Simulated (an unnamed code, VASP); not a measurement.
**MgGa23O36 in two plane-wave programs**

One calculation is typed for both programs; each brings its own data sets and cutoff. How far apart do they land? The structure shown is the end of the VASP relaxation below.

Program: the unnamed code. Level of theory: plane waves, with VASP 6.6.1 beside it; single point at PBEsol. Results are calculated unless marked as measured.

**1. Starting point**

The cell holds 60 atoms: 1 Mg, 23 Ga and 36 O. Its edges and angles: a = 7.594 Å, b = 22.783 Å, c = 12.349 Å, α = 50.9°, β = 50.9°, γ = 23.3°. It derives from Ga2O3. Nearest the centre at fractional (0.342, 0.114, 0.999): Mg1 at 0.02 Å, O25 at 1.98 Å, O54 at 2.03 Å, O51 at 2.03 Å, O43 at 2.08 Å, O42 at 2.13 Å, O39 at 2.13 Å, Ga2 at 3.06 Å.

**2. VASP: relaxation, PBEsol**

This run makes the geometry at which the two programs are then compared.

Lines of VASP's logs that name or quote its potential files are left out.

Contents of INCAR:

```
SYSTEM = MgGa23O36
PREC = Normal
ENCUT = 400
EDIFF = 1E-05
NELM = 120
ISMEAR = 0
SIGMA = 0.05
LREAL = Auto
ALGO = Fast
GGA = PS
ISPIN = 2
MAGMOM = 0.6 0 0 0 0 0 0 0 0 0 0 0 0 0 0 0 0 0 0 0 0 0 0 0 0.6 0 0 0 0 0 0 0 0 0 0 0 0 0 0 0 0 0 0.6 0 0 0 0 0 0 0 0.6 0 0 0 0 0 0 0 0 0
LORBIT = 11
LWAVE = True
LCHARG = .TRUE.
KPAR = 4
NCORE = 2
IBRION = 2
NSW = 50
ISIF = 2
EDIFFG = -0.03
POTIM = 0.4
MAXMIX = 40
ISYM = 0
```

Contents of POSCAR:

```
MgGa23O36
1.0
    4.7791884573      1.5354041827      5.6989087678
   14.3375653719     -4.6062125481     17.0967263034
   12.3492581518      0.0000000000      0.0128705660
Mg Ga O
1 23 36
Direct
    0.3420732400      0.1148848000      0.9980578100
    0.3416770500      0.4472256800      0.9990579400
    0.8416770500      0.2805590200      0.4990579400
    0.3416770500      0.7805590200      0.9990579400
    0.8416770500      0.6138923500      0.4990579400
    0.8416770500      0.9472256800      0.4990579400
    0.1583229500      0.0527743200      0.5009420600
    0.1583229500      0.3861076500      0.5009420600
    0.6583229500      0.2194409800      0.0009420600
    0.1583229500      0.7194409800      0.5009420600
    0.6583229500      0.5527743200      0.0009420600
    0.6613547500      0.8857201900      0.0015324700
    0.1015821200      0.0338607100      0.8067858500
    0.1015821200      0.3671940400      0.8067858500
    0.6015821200      0.2005273700      0.3067858500
    0.1015821200      0.7005273700      0.8067858500
    0.6015821200      0.5338607100      0.3067858500
    0.6015821200      0.8671940400      0.3067858500
    0.4034139500      0.1318979100      0.6892051000
    0.3984178800      0.4661392900      0.6932141500
    0.8984178800      0.2994726300      0.1932141500
    0.3984178800      0.7994726300      0.6932141500
    0.8984178800      0.6328059600      0.1932141500
    0.8984178800      0.9661392900      0.1932141500
    0.3709310800      0.1276680900      0.1298798100
    0.3721705500      0.4573901800      0.1311538800
    0.8721705500      0.2907235200      0.6311538800
    0.3721705500      0.7907235200      0.1311538800
    0.8721705500      0.6240568500      0.6311538800
    0.8721705500      0.9573901800      0.6311538800
    0.1278294500      0.0426098200      0.3688461200
    0.1278294500      0.3759431500      0.3688461200
    0.6278294500      0.2092764800      0.8688461200
    0.1278294500      0.7092764800      0.3688461200
    0.6278294500      0.5426098200      0.8688461200
    0.6278294500      0.8759431500      0.8688461200
    0.2199154700      0.0733051600      0.6068594000
    0.2199154700      0.4066384900      0.6068594000
    0.7199154700      0.2399718200      0.1068594000
    0.2199154700      0.7399718200      0.6068594000
    0.7199154700      0.5733051600      0.1068594000
    0.7165728800      0.9064038300      0.1049593800
    0.2811155900      0.0920219100      0.8908406000
    0.2800845300      0.4266948400      0.8931406000
    0.7800845300      0.2600281800      0.3931406000
    0.2800845300      0.7600281800      0.8931406000
    0.7800845300      0.5933615100      0.3931406000
    0.7800845300      0.9266948400      0.3931406000
    0.4440264000      0.1480088000      0.3880687000
    0.4440264000      0.4813421300      0.3880687000
    0.9426045100      0.3136578300      0.8890989600
    0.4440264000      0.8146754700      0.3880687000
    0.9440264000      0.6480088000      0.8880687000
    0.9440264000      0.9813421300      0.8880687000
    0.0559736000      0.0186578700      0.1119313000
    0.0559736000      0.3519912000      0.1119313000
    0.5559736000      0.1853245300      0.6119313000
    0.0559736000      0.6853245300      0.1119313000
    0.5559736000      0.5186578700      0.6119313000
    0.5559736000      0.8519912000      0.6119313000
```

Contents of KPOINTS:

```
Automatic mesh
0
Gamma
4 2 1
0 0 0
```

PAW data sets: Mg, Ga and O (PBE family, release 64).

The run is started by

```console
> mpirun -np 8 vasp_std
```

Numbers of over 12 decimals in the logs are rounded to 6 here.

What it wrote:

```text
[banner, memory and clock lines left out]
running    8 mpi-ranks, on    1 nodes
[...]
|                                                                             |
|               ----> ADVICE to this user running VASP <----                  |
|                                                                             |
|     You enforced a specific xc type in the INCAR file but a different       |
|     [... a line on the potential file left out ...]
|     I HOPE YOU KNOW WHAT YOU ARE DOING!                                     |
|                                                                             |

 LDA part: xc-table for (Slater+PW92), standard interpolation
 POSCAR, INCAR and KPOINTS ok, starting setup
[...]
entering main loop
       N       E                     dE             d eps       ncg     rms          rms(c)
DAV:   1     0.153896186990E+04    0.15390E+04   -0.12781E+05  4208   0.124E+03
DAV:   2    -0.301354632008E+03   -0.18403E+04   -0.17961E+04  5028   0.302E+02
[...]
[... from here on, the cycles between the ionic steps are left out ...]
   2 F= -.38268913E+03 E0= -.38267912E+03  d E =-.177391E+00  mag=    -0.7844
   3 F= -.38270802E+03 E0= -.38269871E+03  d E =-.196277E+00  mag=    -0.7951
   4 F= -.38274496E+03 E0= -.38273548E+03  d E =-.369396E-01  mag=    -0.7842
   5 F= -.38274655E+03 E0= -.38273704E+03  d E =-.385348E-01  mag=    -0.7803
   6 F= -.38276159E+03 E0= -.38275222E+03  d E =-.150336E-01  mag=    -0.7776
   7 F= -.38276227E+03 E0= -.38275294E+03  d E =-.157165E-01  mag=    -0.7751
   8 F= -.38276780E+03 E0= -.38275858E+03  d E =-.553014E-02  mag=    -0.7785
   9 F= -.38276789E+03 E0= -.38275869E+03  d E =-.561719E-02  mag=    -0.7806
  10 F= -.38276998E+03 E0= -.38276073E+03  d E =-.208868E-02  mag=    -0.7717
  11 F= -.38277044E+03 E0= -.38276118E+03  d E =-.255485E-02  mag=    -0.7648
  12 F= -.38277170E+03 E0= -.38276236E+03  d E =-.125346E-02  mag=    -0.7565
  13 F= -.38277180E+03 E0= -.38276243E+03  d E =-.135911E-02  mag=    -0.7527
  14 F= -.38277233E+03 E0= -.38276290E+03  d E =-.529149E-03  mag=    -0.7467
 trial-energy change:   -0.000529  1 .order   -0.000501   -0.000841   -0.000162
 step:   1.6158(harm=  1.6158)  dis= 0.00255  next Energy=  -382.772322 (dE=-0.521E-03)
 reached required accuracy - stopping structural energy minimisation
 writing wavefunctions
```

Hardware: 8 MPI ranks of Intel Xeon 6975P-C (Granite Rapids), shared host.

Parts of OUTCAR (step 2):

```text
  FREE ENERGIE OF THE ION-ELECTRON SYSTEM (eV)
  ---------------------------------------------------
  free  energy   TOTEN  =      -382.7723305355 eV

  energy  without entropy=     -382.7534706611  energy(sigma->0) =     -382.76290060

 reached required accuracy - stopping structural energy minimisation

 magnetization (x)
# of ion       s       p       d       tot
------------------------------------------
    1        0.000   0.001   0.000   0.001
    2        0.001   0.001  -0.000   0.002
    3        0.000   0.001   0.000   0.001
    4        0.001   0.001  -0.000   0.002
    5        0.000   0.000  -0.000   0.001
    6        0.000   0.001  -0.000   0.001
    7        0.001   0.001   0.000   0.002
    8        0.001   0.001  -0.000   0.001
    9        0.001   0.001  -0.000   0.001
   10        0.000   0.001  -0.000   0.001
   11        0.001   0.001  -0.000   0.001
   12        0.001   0.001  -0.000   0.001
   13        0.001   0.002  -0.001   0.002
[...]
--------------------------------------------------
tot          0.007  -0.625  -0.013  -0.630
```

The PAW data sets were made with PBE, which is usual practice but a small mismatch for other functionals. The data set Ga keeps the semicore shell frozen, which is cheaper and a little less accurate.

(Continued in part 2 of 2.)

[Lines on the potential files, build, host, timing and source positions are cut from VASP's logs without a mark.]

[Logs are printed without paths, hosts, clocks, repeated set-up lines and the standing remarks that a program may print on its own settings, such as how far it seeks lower states.]

[Hosts, paths, dates, database ids (printed as entryN), source tags and the programs' standing remarks are cut or masked in the printed files.]
